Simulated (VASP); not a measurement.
# HfGeTe (P4/nmm) in VASP: further runs, part 3 of 3

VASP 6.6.1. The steps go on from the part before.

## (7) Single point, PBEsol

This run uses another cell than the first one, of 20.73 Å³/atom, 0.974 times its volume.

Input file INCAR:

```
SYSTEM = HfGeTe
PREC = Accurate ; ENCUT = 520
EDIFF = 1E-7 ; ISMEAR = 0
SIGMA = 0.1 ; LREAL = .FALSE.
LASPH = .TRUE. ; NELM = 100
ALGO = Normal ; ISIF = 2
LWAVE = .FALSE. ; LCHARG = .TRUE.
GGA = PS ; LELF = .TRUE.
LVHAR = .TRUE. ; NBANDS = 39
```

Input file KPOINTS:

```
Automatic mesh
0
G
  10 10 4
  0 0 0
```

Input file POSCAR:

```
HfGeTe
1.0
    3.8379887645      0.0000000000      0.0000000000
    0.0000000000      3.8379887645      0.0000000000
    0.0000000000      0.0000000000      8.4439621089
Hf Ge Te
2 2 2
Direct
    0.0000000000      0.5000000000      0.2470326207
    0.5000000000      0.0000000000      0.7529673793
    0.0000000000      0.0000000000      0.0000000000
    0.5000000000      0.5000000000      0.0000000000
    0.0000000000      0.5000000000      0.6206532513
    0.5000000000      0.0000000000      0.3793467487
```

Potentials or basis: VASP PAW PBE potentials, release 64 (Hf_pv, Ge_d, Te).

Run with:

```bash
> cat potpaw_PBE.64/Hf_pv/POTCAR potpaw_PBE.64/Ge_d/POTCAR potpaw_PBE.64/Te/POTCAR > POTCAR
> mpirun -np 1 vasp_std > vasp.out
```

OUTCAR:

```text
SYSTEM = HfGeTe
   PREC = Accurate
   ENCUT = 520
   EDIFF = 1E-7
   ISMEAR = 0
   LREAL = .FALSE.
   LASPH = .TRUE.
   NELM = 100
   ISIF = 2
   GGA = PS

 ion  position               nearest neighbor table
   1  0.000  0.500  0.247-   3 2.83   4 2.83   3 2.83   4 2.83   6 2.93   6 2.93   6 2.93   6 2.93
                             5 3.15
   2  0.500  0.000  0.753-   3 2.83   4 2.83   4 2.83   3 2.83   5 2.93   5 2.93   5 2.93   5 2.93
                             6 3.15
   3  0.000  0.000  0.000-   4 2.71   4 2.71   4 2.71   4 2.71   2 2.83   2 2.83   1 2.83   1 2.83

   4  0.500  0.500  0.000-   3 2.71   3 2.71   3 2.71   3 2.71   2 2.83   1 2.83   1 2.83   2 2.83

   5  0.000  0.500  0.621-   2 2.93   2 2.93   2 2.93   2 2.93   1 3.15   6 3.39   6 3.39   6 3.39
                             6 3.39
   6  0.500  0.000  0.379-   1 2.93   1 2.93   1 2.93   1 2.93   2 3.15   5 3.39   5 3.39   5 3.39
                             5 3.39

  LATTYP: Found a simple tetragonal cell.
 ALAT       =     3.8379887645
 C/A-ratio  =     2.2001007890

  Lattice vectors:

 A1 = (   3.8379887645,   0.0000000000,   0.0000000000)
 A2 = (   0.0000000000,   3.8379887645,   0.0000000000)
 A3 = (   0.0000000000,   0.0000000000,   8.4439621089)

Analysis of symmetry for initial positions (statically):
=====================================================================
 Subroutine PRICEL returns:
 Original cell was already a primitive cell.

 Routine SETGRP: Setting up the symmetry group for a
 simple tetragonal supercell.

 Subroutine GETGRP returns: Found 16 space group operations
 (whereof  8 operations were pure point group operations)
 out of a pool of 16 trial point group operations.

The static configuration has the point symmetry D_2d.
 The point group associated with its full space group is D_4h.

Analysis of symmetry for dynamics (positions and initial velocities):
=====================================================================
 Subroutine PRICEL returns:
 Original cell was already a primitive cell.

 Routine SETGRP: Setting up the symmetry group for a
 simple tetragonal supercell.

 Subroutine GETGRP returns: Found 16 space group operations
 (whereof  8 operations were pure point group operations)
 out of a pool of 16 trial point group operations.

The dynamic configuration has the point symmetry D_2d.
 The point group associated with its full space group is D_4h.

 Subroutine INISYM returns: Found 16 space group operations
 (whereof  8 operations are pure point group operations),
 and found     1 'primitive' translations

----------------------------------------------------------------------------------------

                                     Primitive cell

  volume of cell :     124.3809

  direct lattice vectors                    reciprocal lattice vectors
     3.837988764  0.000000000  0.000000000     0.260553134  0.000000000  0.000000000
     0.000000000  3.837988764  0.000000000     0.000000000  0.260553134  0.000000000
     0.000000000  0.000000000  8.443962109     0.000000000  0.000000000  0.118427817

  length of vectors
     3.837988764  3.837988764  8.443962109     0.260553134  0.260553134  0.118427817

  position of ions in fractional coordinates (direct lattice)
     0.000000000  0.500000000  0.247032621
     0.500000000  0.000000000  0.752967379
     0.000000000  0.000000000  0.000000000
     0.500000000  0.500000000  0.000000000
     0.000000000  0.500000000  0.620653251
     0.500000000  0.000000000  0.379346749
[... 38 lines left out ...]
  0.000000  0.000000  0.000000      1.000000
  0.100000  0.000000  0.000000      4.000000
  0.200000  0.000000  0.000000      4.000000
  0.300000  0.000000  0.000000      4.000000
  0.400000  0.000000  0.000000      4.000000
  0.500000  0.000000  0.000000      2.000000
[... 16 lines left out ...]
  0.100000  0.000000  0.250000      8.000000
  0.200000  0.000000  0.250000      8.000000
 [... further k-points ...]
   k-points           NKPTS =     63   k-points in BZ     NKDIM =     63   number of bands    NBANDS=     39
   number of dos      NEDOS =    301   number of ions     NIONS =      6
   total plane-waves  NPLWV =  57600
   dimension x,y,z NGX =    30 NGY =   30 NGZ =   64
   dimension x,y,z NGXF=    60 NGYF=   60 NGZF=  128
   ions per type =               2   2   2
   NGX,Y,Z   is equivalent  to a cutoff of  12.99, 12.99, 12.60 a.u.
   NGXF,Y,Z  is equivalent  to a cutoff of  25.99, 25.99, 25.20 a.u.
 SYSTEM =  HfGeTe
   PREC   = accura    normal or accurate (medium, high low for compatibility)
   ISTART =      0    job   : 0-new  1-cont  2-samecut
   ICHARG =      2    charge: 1-file 2-atom 10-const
   ISPIN  =      1    spin polarized calculation?
   LNONCOLLINEAR =      F non collinear calculations
   LSORBIT =      F    spin-orbit coupling
   LASPH  =      T    aspherical Exc in radial PAW
   ENCUT  =  520.0 eV  38.22 Ry    6.18 a.u.   7.14  7.14 15.70*2*pi/ulx,y,z
   NELM   =    100;   NELMIN=  2; NELMDL= -5     # of ELM steps
   EDIFF  = 0.1E-06   stopping-criterion for ELM
   LREAL  =      F    real-space projection
   EDIFFG = 0.1E-05   stopping-criterion for IOM
   NSW    =      0    number of steps for IOM
   IBRION =     -1    ionic relax: 0-MD 1-quasi-New 2-CG
   NFREE  =      0    steps in history (QN), initial steepest desc. (CG)
   ISIF   =      2    stress and relaxation
   ISYM   =      2    0-nonsym 1-usesym 2-fastsym
   POTIM  = 0.5000    time-step for ionic-motion
   TEBEG  =    0.0;   TEEND  =   0.0 temperature during run
   PSTRESS=    0.0 pullay stress
   NELECT =      60.0000    total number of electrons
   NUPDOWN=      -1.0000    fix difference up-down
   EMIN   =  10.00;   EMAX   =-10.00  energy-range for DOS
   EFERMI =   0.00;   METHOD = LEGACY
   ISMEAR =     0;   SIGMA  =   0.10  broadening in eV -4-tet -1-fermi 0-gaus
   EFERMI_NEDOS =   21; number of points for ismear=-14 and -15
   IALGO  =     38    algorithm
   IMIX   =      4    mixing-type and parameters
     AMIX     =   0.40;   BMIX     =  1.00
     AMIX_MAG =   1.60;   BMIX_MAG =  1.00
  volume/ion in A,a.u.               =      20.73       139.89
  Fermi-wavevector in a.u.,A,eV,Ry     =   1.283928  2.426272 22.428813  1.648471
  Thomas-Fermi vector in A             =   2.416152
   LORBIT       =      0    0 simple, 1 ext, 2 COOP (PROOUT), +10 PAW based schemes
   GGA     = PS    functional components
   LHFCALC =     F    Hartree Fock is set to
   AEXX    =    0.0000 exact exchange contribution
   IVDW    =     0    specifies the selected vdW correction
   LEPSILON=     F    determine dielectric tensor
   LRPA    =     F    only Hartree local field effects (RPA)
 non-spin polarized calculation
 Gauss-broadening in eV      SIGMA  =   0.10
  energy-cutoff  :      520.00
  volume of cell :      124.38
 maximum number of plane-waves:      3372
 NGX is ok and might be reduce to    30
   NGX = 15   NGY = 15   NGZ = 31

 number of electron      59.9999997 magnetization

 Free energy of the ion-electron system (eV)
  ---------------------------------------------------
  ext. energy  EPLUGINS =         0.00000000
  ---------------------------------------------------
  free energy    TOTEN  =       -42.39888875 eV

  energy without entropy =      -42.39252588  energy(sigma->0) =      -42.39570732

 E-fermi :   8.0504     XC(G=0): -11.4008

 val. band max:        7.9930746444   @ k =   0.4000   0.0000   0.2500
 cond. band min:       8.0582285611   @ k =   0.2000   0.2000   0.0000
 fundamental gap:      0.0651539168
 Fermi energy:         8.0503833201

 k-point     1 :       0.0000    0.0000    0.0000
  band No.  band energies     occupation
      1     -23.2987      2.00000
      2     -23.2987      2.00000
      3     -23.2982      2.00000
      4     -23.2982      2.00000
      5     -23.2608      2.00000
      6     -23.2470      2.00000
[... 997 lines left out ...]
     38      11.4188      0.00000
     39      12.1660      0.00000

 [... further k-points ...]
[... 5 lines left out ...]
  --------------------------------------------------------------------------------------
  -------------------------------------------------------------------------------------
  Total       -0.1386564     -0.1386564     -0.1767802      0.0000000      0.0000000     -0.0000000
  in kB       -1.7860635     -1.7860635     -2.2771441      0.0000000      0.0000000     -0.0000000
  external PRESSURE =      -1.9497570 kB  Pullay stress =       0.0000000 kB

 VOLUME and BASIS-vectors are now :
 -----------------------------------------------------------------------------
  energy-cutoff  :      520.00
  volume of cell :      124.38
      direct lattice vectors                 reciprocal lattice vectors
     3.837988764  0.000000000  0.000000000     0.260553134  0.000000000  0.000000000
     0.000000000  3.837988764  0.000000000     0.000000000  0.260553134  0.000000000
     0.000000000  0.000000000  8.443962109     0.000000000  0.000000000  0.118427817

 POSITION                                       TOTAL-FORCE (eV/Angst)
 -----------------------------------------------------------------------------------
      0.00000      1.91899      2.08593         0.000000      0.000000     -0.010816
      1.91899      0.00000      6.35803         0.000000     -0.000000      0.010816
      0.00000      0.00000      0.00000         0.000000     -0.000000     -0.000000
      1.91899      1.91899      0.00000         0.000000      0.000000     -0.000000
      0.00000      1.91899      5.24077         0.000000      0.000000     -0.001082
      1.91899      0.00000      3.20319         0.000000     -0.000000      0.001082
 -----------------------------------------------------------------------------------
    total drift:                                0.000000      0.000000      0.000000

  FREE ENERGIE OF THE ION-ELECTRON SYSTEM (eV)
  ---------------------------------------------------
  free  energy   TOTEN  =       -42.3988887517 eV

  energy  without entropy=      -42.3925258798  energy(sigma->0) =      -42.39570732
```

Wall time 7.8 min (1 thread of Oxide Virtual Turin-like, shared host); peak memory 0.39 GiB.

What came out:

| Quantity | Value |
| --- | --- |
| Free energy | -42.3989 eV |
| Pressure | -0.2 GPa |
| Largest force | 0.011 eV/Å |
| Band gap on the k mesh | zero (band 30 reaches 8.35 eV, above the bottom of band 31 at 7.88 eV) |

Forces on the atoms (eV/Å):
```
Hf   0.000  0.000 -0.011
Hf   0.000  0.000  0.011
Ge   0.000  0.000  0.000
Ge   0.000  0.000  0.000
Te   0.000  0.000 -0.001
Te   0.000  0.000  0.001
```

Levels at points of the mesh, in eV from the Fermi level:
| k point | band 27 | band 28 | band 29 | band 30 | band 31 | band 32 | band 33 | band 34 |
| --- | --- | --- | --- | --- | --- | --- | --- | --- |
| (0.00, 0.00, 0.00) | -2.22 | -1.09 | -1.09 | -0.48 | -0.17 | 0.05 | 1.32 | 1.45 |
| (0.50, 0.00, 0.00) | -1.87 | -1.87 | -0.74 | -0.74 | 0.45 | 0.45 | 1.83 | 1.83 |
| (0.50, 0.50, 0.00) | -3.61 | -3.61 | -2.16 | -2.16 | 2.18 | 2.18 | 2.86 | 2.86 |
| (0.00, 0.00, 0.50) | -2.38 | -2.37 | -0.98 | -0.98 | 0.30 | 0.31 | 1.38 | 1.39 |
| (0.50, 0.00, 0.50) | -1.32 | -1.32 | -0.41 | -0.41 | 0.87 | 0.87 | 1.73 | 1.73 |
| (0.50, 0.50, 0.50) | -3.10 | -3.10 | -2.22 | -2.22 | 0.97 | 0.97 | 2.41 | 2.41 |

Caveat: the PAW data sets were made with another functional, which shifts forces and pressure a little; spin-orbit coupling is left out, which moves the levels of the heavy elements.

## (8) Summary

```csv
cell,gap on the mesh (eV),pressure (GPa),largest force (eV/Å)
"a = 3.723, b = 3.723, c = 9.211 Å, 6 atoms",none,0.4,0.02
"a = 3.665, b = 3.665, c = 8.672 Å, 6 atoms",none,11.7,1.25
"a = 3.723, b = 3.723, c = 8.596 Å, 6 atoms",none,5.2,0.09
"a = 3.780, b = 3.780, c = 8.520 Å, 6 atoms",none,2.2,0.18
"a = 3.780, b = 3.780, c = 8.607 Å, 6 atoms",none,1.4,0.01
"a = 3.838, b = 3.838, c = 8.444 Å, 6 atoms",none,-0.2,0.01
```

Alike in all rows: task single point; level PBEsol; potentials or basis VASP PAW PBE potentials, release 64 (Hf_pv, Ge_d, Te); no spin polarisation; k mesh 10 × 10 × 4; cutoff (eV) 520; smearing gaussian 0.1 eV.

Caveats: the PAW data sets were made with another functional, which shifts forces and pressure a little; spin-orbit coupling is left out, which moves the levels of the heavy elements.

Absolute energies hang on the potentials; compare differences alone.
